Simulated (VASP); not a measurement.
# A single sheet of HgBr2 in VASP

How does a single sheet of HgBr2 behave as a surface?

Main program and level: VASP 6.6.1; r2SCAN; plane waves and PAW (Br, Hg).

### Step 1. The starting structure

The cell holds 9 atoms: 6 Br and 3 Hg. Cell: a = 7.184 Å, b = 7.184 Å, c = 18.169 Å, α = 90.0°, β = 90.0°, γ = 120.0°. It derives from HgBr2. 1 sheet cut from a layered arrangement of the crystal. Vacuum lies along c.

### Step 2. Relaxing the slab

All atoms relax at the fixed cell.

INCAR reads:

```
SYSTEM = HgBr2
PREC = Normal
ENCUT = 300
EDIFF = 1E-05
NELM = 120
ISMEAR = 0
SIGMA = 0.05
LREAL = .FALSE.
ALGO = Normal
METAGGA = R2SCAN
LASPH = .TRUE.
NBANDS = 48
LORBIT = 11
LWAVE = .FALSE.
LCHARG = .FALSE.
KPAR = 4
IBRION = 2
NSW = 40
ISIF = 2
EDIFFG = -0.03
POTIM = 0.4
MAXMIX = 40
IDIPOL = 3
LDIPOL = .TRUE.
DIPOL = 0.5 0.5 0.5
```

POSCAR reads:

```
HgBr2
1.0
    7.1838422870      0.0000000000      0.0000000000
   -3.5919211430      6.2213899170      0.0000000000
    0.0000000000      0.0000000000     18.1686489108
Br Hg
6 3
Direct
    0.0052436670      0.6771743330      0.5872010060
    0.6719306670      0.9947563330      0.5872010060
    0.3228256670      0.3280693330      0.5872010060
    0.9922516670      0.3370843330      0.4127989940
    0.6629156670      0.6551673330      0.4127989940
    0.3448326670      0.0077483330      0.4127989940
    0.6666666670      0.3333333330      0.5118511390
    0.3333333330      0.6666666670      0.4979327810
    0.0000000000      0.0000000000      0.4901121830
```

KPOINTS reads:

```
Automatic mesh
0
Gamma
6 6 1
0 0 0
```

The projector-augmented-wave data sets are Br and Hg (PBE family, release 64).

Launch:

```console
> mpirun -np 4 vasp_std
```

The log of the run:

```text
[banner, memory and clock lines left out]
running    4 mpi-ranks, on    1 nodes
 distrk:  each k-point on    1 cores,    4 groups
 distr:  one band on    1 cores,    1 groups

 POSCAR found type information on POSCAR BrHg
 POSCAR found :  2 types and       9 ions
|                                                                             |
|               ----> ADVICE to this user running VASP <----                  |
|                                                                             |
|     You enforced a specific xc type in the INCAR file but a different       |
|     [... a line on the potential file left out ...]
|     I HOPE YOU KNOW WHAT YOU ARE DOING!                                     |
|                                                                             |

 LDA part: xc-table for (None), standard interpolation
 POSCAR, INCAR and KPOINTS ok, starting setup
 FFT: planning ... GRIDC
 FFT: planning ... GRID_SOFT
 FFT: planning ... GRID
 WAVECAR not read
 entering main loop
       N       E                     dE             d eps       ncg     rms          rms(c)
DAV:   1     0.343814699882E+03    0.34381E+03   -0.21484E+04   800   0.800E+02
DAV:   2    -0.181410675249E+03   -0.52523E+03   -0.51129E+03  1088   0.226E+02
DAV:   3    -0.252485450452E+03   -0.71075E+02   -0.70381E+02   824   0.888E+01
DAV:   4    -0.254214879244E+03   -0.17294E+01   -0.17248E+01   912   0.151E+01
DAV:   5    -0.254248875035E+03   -0.33996E-01   -0.33992E-01   904   0.191E+00    0.113E+01
DAV:   6    -0.232069016780E+03    0.22180E+02   -0.12331E+01   840   0.310E+01    0.164E+01
DAV:   7    -0.232141108026E+03   -0.72091E-01   -0.10617E+00   896   0.497E+00    0.164E+01
DAV:   8    -0.232312443431E+03   -0.17134E+00   -0.16303E-01   888   0.246E+00    0.179E+01
DAV:   9    -0.232992913651E+03   -0.68047E+00   -0.79055E+00   808   0.154E+01    0.157E+01
DAV:  10    -0.232331047671E+03    0.66187E+00   -0.13208E+00   800   0.798E+00    0.126E+01
DAV:  11    -0.232262733922E+03    0.68314E-01   -0.83757E-02   880   0.128E+00    0.106E+01
DAV:  12    -0.232258942498E+03    0.37914E-02   -0.35303E-03   872   0.233E-01    0.103E+01
DAV:  13    -0.232216044027E+03    0.42898E-01   -0.16823E-02   928   0.816E-01    0.919E+00
DAV:  14    -0.232103560333E+03    0.11248E+00   -0.26192E-01   912   0.316E+00    0.505E+00
DAV:  15    -0.232092799658E+03    0.10761E-01   -0.71220E-02   904   0.119E+00    0.316E+00
DAV:  16    -0.232097747276E+03   -0.49476E-02   -0.56585E-03   872   0.463E-01    0.354E+00
DAV:  17    -0.232097513790E+03    0.23349E-03   -0.41089E-04   864   0.103E-01    0.384E+00
DAV:  18    -0.232093163972E+03    0.43498E-02   -0.22908E-02   832   0.589E-01    0.115E+00
DAV:  19    -0.232089907791E+03    0.32562E-02   -0.22658E-02   888   0.908E-01    0.320E-01
DAV:  20    -0.232090493051E+03   -0.58526E-03   -0.33751E-03   864   0.263E-01    0.405E-01
DAV:  21    -0.232090853296E+03   -0.36025E-03   -0.97275E-04   848   0.198E-01    0.193E-01
DAV:  22    -0.232091348464E+03   -0.49517E-03   -0.85342E-04   928   0.157E-01    0.106E-01
DAV:  23    -0.232091484384E+03   -0.13592E-03   -0.15787E-04   856   0.604E-02    0.975E-02
DAV:  24    -0.232091512446E+03   -0.28062E-04   -0.17885E-05   608   0.267E-02    0.125E-01
DAV:  25    -0.232091509548E+03    0.28981E-05   -0.12967E-05   608   0.249E-02
   1 F= -.23209151E+03 E0= -.23209151E+03  d E =-.232092E+03
 curvature:   0.00 expect dE= 0.000E+00 dE for cont linesearch  0.000E+00
 trial: gam= 0.00000 g(F)=  0.767E-02 g(S)=  0.000E+00 ort = 0.000E+00 (trialstep = 0.100E+01)
 search vector abs. value=  0.767E-02
 bond charge predicted
       N       E                     dE             d eps       ncg     rms          rms(c)
DAV:   1    -0.232094520464E+03   -0.30080E-02   -0.51123E-01   816   0.264E+00    0.396E-01
DAV:   2    -0.232098129673E+03   -0.36092E-02   -0.21778E-02   816   0.505E-01    0.675E-01
DAV:   3    -0.232098260799E+03   -0.13113E-03   -0.19843E-03   816   0.246E-01    0.815E-02
DAV:   4    -0.232098333684E+03   -0.72886E-04   -0.61852E-04   856   0.134E-01    0.211E-01
DAV:   5    -0.232098218658E+03    0.11503E-03   -0.27861E-04   824   0.111E-01    0.115E-01
DAV:   6    -0.232098217410E+03    0.12474E-05   -0.14967E-04   824   0.677E-02    0.862E-02
DAV:   7    -0.232098244906E+03   -0.27496E-04   -0.20703E-05   576   0.258E-02    0.601E-02
DAV:   8    -0.232098244290E+03    0.61668E-06   -0.10039E-05   512   0.193E-02
   2 F= -.23209824E+03 E0= -.23209824E+03  d E =-.673474E-02
[... from here on, the cycles between the ionic steps are left out ...]
   3 F= -.23211022E+03 E0= -.23211022E+03  d E =-.187154E-01
   4 F= -.23211164E+03 E0= -.23211164E+03  d E =-.201329E-01
   5 F= -.23211249E+03 E0= -.23211249E+03  d E =-.850619E-03
   6 F= -.23211480E+03 E0= -.23211480E+03  d E =-.315567E-02
   7 F= -.23211859E+03 E0= -.23211859E+03  d E =-.694276E-02
   8 F= -.23212315E+03 E0= -.23212315E+03  d E =-.115085E-01
   9 F= -.23211901E+03 E0= -.23211901E+03  d E =-.737228E-02
  10 F= -.23212374E+03 E0= -.23212374E+03  d E =-.120946E-01
  11 F= -.23212524E+03 E0= -.23212524E+03  d E =-.150369E-02
 ZBRENT: can't locate minimum, use default step
 trial-energy change:   -0.001504  1 .order   -0.001390   -0.001553   -0.001227
 step:   7.8416(harm=  9.3342)  dis= 0.04330  next Energy=  -232.127435 (dE=-0.370E-02)
 bond charge predicted
       N       E                     dE             d eps       ncg     rms          rms(c)
DAV:   1    -0.232065425217E+03    0.59807E-01   -0.23172E+01   768   0.182E+01    0.676E-01
DAV:   2    -0.232126658088E+03   -0.61233E-01   -0.19279E-01   800   0.198E+00    0.126E-01
DAV:   3    -0.232127056378E+03   -0.39829E-03   -0.28461E-03   840   0.239E-01    0.317E-02
DAV:   4    -0.232127120284E+03   -0.63905E-04   -0.74806E-05   760   0.512E-02    0.298E-02
DAV:   5    -0.232127105674E+03    0.14610E-04   -0.69020E-06   600   0.160E-02    0.320E-02
DAV:   6    -0.232127099326E+03    0.63472E-05   -0.49248E-06   536   0.140E-02
  12 F= -.23212710E+03 E0= -.23212710E+03  d E =-.336230E-02
 curvature: -17.30 expect dE=-0.640E-03 dE for cont linesearch -0.501E-05
 trial: gam=-0.00741 g(F)=  0.370E-04 g(S)=  0.000E+00 ort = 0.298E-04 (trialstep = 0.314E+01)
 search vector abs. value=  0.367E-04
 reached required accuracy - stopping structural energy minimisation
```

Wall time 12 min (4 MPI ranks of Intel Xeon Platinum 8259CL at 2.50GHz (Skylake/Cascade Lake), shared host); peak memory 1.5 GiB.

Lines that name or quote the potential files are left out of all logs, and their timing lines are given in words.

Parts of OUTCAR (step 2):

```text
ion  position               nearest neighbor table
   1  0.005  0.677  0.587-   7 2.81   8 2.89   9 2.93
   2  0.672  0.995  0.587-   7 2.81   8 2.89   9 2.93
   3  0.323  0.328  0.587-   7 2.81   8 2.89   9 2.93
   4  0.992  0.337  0.413-   9 2.82   8 2.86   7 2.94
   5  0.663  0.655  0.413-   9 2.82   8 2.86   7 2.94
   6  0.345  0.008  0.413-   9 2.82   8 2.86   7 2.94
   7  0.667  0.333  0.512-   2 2.81   1 2.81   3 2.81   5 2.94   6 2.94   4 2.94
   8  0.333  0.667  0.498-   6 2.86   4 2.86   5 2.86   1 2.89   2 2.89   3 2.89
   9  0.000  0.000  0.490-   4 2.82   5 2.82   6 2.82   2 2.93   3 2.93   1 2.93

  LATTYP: Found a hexagonal cell.
 ALAT       =     7.1838422870
 C/A-ratio  =     2.5290990789

 Subroutine GETGRP returns: Found  3 space group operations
 (whereof  3 operations were pure point group operations)

The static configuration has the point symmetry C_3 .

 Found      8 irreducible k-points:

   k-points           NKPTS =      8   k-points in BZ     NKDIM =      8   number of bands    NBANDS=     48

   dimension x,y,z NGX =    30 NGY =   30 NGZ =   80
   dimension x,y,z NGXF=    60 NGYF=   60 NGZF=  160

   ENCUT  =  300.0 eV  22.05 Ry    4.70 a.u.  10.15 10.15 25.66*2*pi/ulx,y,z

   NELECT =      78.0000    total number of electrons

 k-points in reciprocal lattice and weights: Automatic mesh
   0.00000000  0.00000000  0.00000000       0.028
   0.16666667 -0.00000000  0.00000000       0.167
   0.33333333 -0.00000000  0.00000000       0.167
   0.50000000  0.00000000  0.00000000       0.083
   0.16666667  0.16666667  0.00000000       0.167
   0.33333333  0.16666667  0.00000000       0.167
  -0.33333333  0.50000000  0.00000000       0.167
   0.33333333  0.33333333  0.00000000       0.056

 dipolmoment           0.000000      0.000000      0.001360 electrons x Angstroem

 average (electrostatic) potential at core
       1 -73.9082       2 -73.9082       3 -73.9082       4 -73.9141       5 -73.9141
       6 -73.9141       7 -51.9523       8 -51.9544       9 -51.9528

 E-fermi :  -4.8503

 k-point     1 :       0.0000    0.0000    0.0000
  band No.  band energies     occupation
    ...
     35      -5.4395      2.00000
     36      -5.4369      2.00000
     37      -5.4368      2.00000
     38      -5.0970      2.00000
     39      -5.0970      2.00000
     40      -2.6557      0.00000
     41      -1.8671      0.00000
     42      -1.8625      0.00000
     43       0.5823      0.00000
     44       2.2486      0.00000
    ...

 k-point     2 :       0.1667   -0.0000    0.0000
  band No.  band energies     occupation
    ...
     35      -5.4741      2.00000
     36      -5.3516      2.00000
     37      -5.3361      2.00000
     38      -5.2908      2.00000
     39      -5.1302      2.00000
     40      -2.4555      0.00000
     41      -1.9495      0.00000
     42      -1.9013      0.00000
     43       0.9041      0.00000
     44       2.2394      0.00000
    ...

 k-point     3 :       0.3333   -0.0000    0.0000
  band No.  band energies     occupation
    ...
     35      -5.4915      2.00000
     36      -5.3173      2.00000
     37      -5.3147      2.00000
     38      -5.3102      2.00000
     39      -5.2574      2.00000
     40      -2.1877      0.00000
     41      -2.1191      0.00000
     42      -1.9347      0.00000
     43       1.6182      0.00000
     44       1.7746      0.00000
    ...

  Total       -2.0245260     -2.0245260     -0.4836919      0.0000003      0.0000000     -0.0000000
  in kB       -3.9945429     -3.9945429     -0.9543607      0.0000007      0.0000000     -0.0000000
  external PRESSURE =      -2.9811488 kB  Pullay stress =       0.0000000 kB

  energy-cutoff  :      300.00
  volume of cell :      812.02
      direct lattice vectors                 reciprocal lattice vectors
     7.183842287  0.000000000  0.000000000     0.139201274  0.080367893  0.000000000
    -3.591921143  6.221389917  0.000000000     0.000000000  0.160735786  0.000000000
     0.000000000  0.000000000 18.168648911     0.000000000  0.000000000  0.055039866

 POSITION                                       TOTAL-FORCE (eV/Angst)
 -----------------------------------------------------------------------------------
     -2.39253      4.14637     10.63930        -0.004795     -0.003029     -0.007064
      1.19520      6.22020     10.63930        -0.000226      0.005667     -0.007064
      1.19733      2.07621     10.63930         0.005020     -0.002638     -0.007064
      5.98537      2.06996      7.52964         0.009653      0.008186      0.000506
      2.39852      4.14851      7.52964        -0.011915      0.004267      0.000506
      2.39187      0.00292      7.52964         0.002262     -0.012453      0.000506
      3.59192      2.07380      9.07689        -0.000000     -0.000000      0.013203
     -0.00000      4.14759      9.08344        -0.000000     -0.000000     -0.000996
      7.18384      0.00000      9.08988        -0.000000     -0.000000      0.007466
 -----------------------------------------------------------------------------------
    total drift:                               -0.000009      0.000013      0.000234

  FREE ENERGIE OF THE ION-ELECTRON SYSTEM (eV)
  ---------------------------------------------------
  free  energy   TOTEN  =      -232.1270993263 eV

  energy  without entropy=     -232.1270993263  energy(sigma->0) =     -232.12709933

 reached required accuracy - stopping structural energy minimisation

 vacuum level on the upper side and lower side of the slab         2.284         2.280

 total charge
# of ion       s       p       d       tot
------------------------------------------
    1        1.615   3.216   0.014   4.845
    2        1.615   3.216   0.014   4.845
    3        1.615   3.216   0.014   4.845
    4        1.615   3.216   0.014   4.845
    5        1.615   3.216   0.014   4.845
    6        1.615   3.216   0.014   4.845
    7        0.547   0.256   9.460  10.263
    8        0.547   0.255   9.460  10.262
    9        0.547   0.256   9.460  10.263
--------------------------------------------------
tot         11.331  20.064  28.464  59.859

[... 3 further parts left out ...]
```

CONTCAR:

```
HgBr2
   1.00000000000000
     7.1838422870000000    0.0000000000000000    0.0000000000000000
    -3.5919211430000000    6.2213899169999998    0.0000000000000000
     0.0000000000000000    0.0000000000000000   18.1686489108000018
  Br              Hg
     6     3
Direct
     0.0001914513238606    0.6664697492193457    0.5855856276638257
     0.6662782988954885    0.9998085486761393    0.5855856276638257
     0.3335302507806474    0.3337217011045115    0.5855856276638257
     0.9995301937527640    0.3327169289274542    0.4144303031082228
     0.6672830710725457    0.6668132638253134    0.4144303031082228
     0.3331867361746867    0.0004698062472360    0.4144303031082228
     0.6666666670000012    0.3333333329999988    0.4995910440184896
     0.3333333329999988    0.6666666670000012    0.4999512481197431
     1.0000000000000000    0.0000000000000000    0.5003060185456271
```

The gap is read on the k-mesh alone, so it is an upper bound where the band edges lie off the mesh. The PAW data sets were made with PBE, which is usual practice but a small mismatch for other functionals. The run keeps the 3 symmetry operations of its start, so it cannot find a distortion of lower symmetry.

Relaxation path:

| step | energy less that of the first step (eV) | largest force (eV/Å) |
| --- | --- | --- |
| 1 | 0.0000 | 0.1818 |
| 2 | -0.0067 | 0.1425 |
| 3 | -0.0187 | 0.0705 |
| 4 | -0.0201 | 0.0732 |
| 5 | -0.0210 | 0.0700 |
| 6 | -0.0233 | 0.0597 |
| 7 | -0.0271 | 0.0425 |
| 8 | -0.0316 | 0.0628 |
| 9 | -0.0275 | 0.1307 |
| 10 | -0.0322 | 0.0831 |
| 11 | -0.0337 | 0.0633 |
| 12 | -0.0356 | 0.0132 |

The atoms that moved most (Å):

| atom | dx | dy | dz | length |
| --- | --- | --- | --- | --- |
| Hg7 | 0.000 | 0.000 | -0.223 | 0.223 |
| Hg9 | 0.000 | 0.000 | 0.185 | 0.185 |
| Br5 | -0.010 | 0.072 | 0.030 | 0.079 |
| Br6 | -0.058 | -0.045 | 0.030 | 0.079 |
| Br4 | 0.068 | -0.027 | 0.030 | 0.079 |
| Br2 | -0.059 | 0.031 | -0.029 | 0.073 |
| Br3 | 0.057 | 0.035 | -0.029 | 0.073 |
| Br1 | 0.002 | -0.067 | -0.029 | 0.073 |

Final coordinates:

```cif
data_structure
_symmetry_space_group_name_H-M 'P 1'
_symmetry_Int_Tables_number 1
_cell_length_a 7.1838
_cell_length_b 7.1838
_cell_length_c 18.1686
_cell_angle_alpha 90.000
_cell_angle_beta 90.000
_cell_angle_gamma 120.000
_cell_volume 812.02
loop_
_atom_site_label
_atom_site_type_symbol
_atom_site_fract_x
_atom_site_fract_y
_atom_site_fract_z
_atom_site_occupancy
Br1 Br 0.00019 0.66647 0.58559 1
Br2 Br 0.66628 0.99981 0.58559 1
Br3 Br 0.33353 0.33372 0.58559 1
Br4 Br 0.99953 0.33272 0.41443 1
Br5 Br 0.66728 0.66681 0.41443 1
Br6 Br 0.33319 0.00047 0.41443 1
Hg7 Hg 0.66667 0.33333 0.49959 1
Hg8 Hg 0.33333 0.66667 0.49995 1
Hg9 Hg 0.00000 0.00000 0.50031 1
```

This step gave:

| Property | Result |
| --- | --- |
| electronic cycles | 106 |
| electrons | 78 |
| free energy (TOTEN) | -232.1271 eV |
| Fermi energy | -4.850 eV |
| labelled metallic, from the levels on this mesh | no |
| dipole moment | 0, 0, 0.00136 e·Å |
| gap on the k-mesh | 2.441 eV |
| least direct gap on the k-mesh | 2.441 eV |

The run ended after 12 ionic steps, 0.036 eV below its first step, once the forces on the free atoms met EDIFFG = -0.03.

Only the dipole across the slab is computed (IDIPOL = 3); zeros along the plane are no results.

[end of part 1 of 2]

[Lines on the potential files, build, host, timing and source positions are cut from VASP's logs without a mark.]

[Logs are printed without paths, hosts, clocks, repeated set-up lines and the standing remarks that a program may print on its own settings, such as how far it seeks lower states.]

[Hosts, paths, dates, database ids (printed as entryN), source tags and the programs' standing remarks are cut or masked in the printed files.]

[In band tables of VASP the shares of atoms and orbitals are scaled to a sum of 1 inside the atoms' spheres.]

[Runs that stopped without an error message from VASP are left out.]
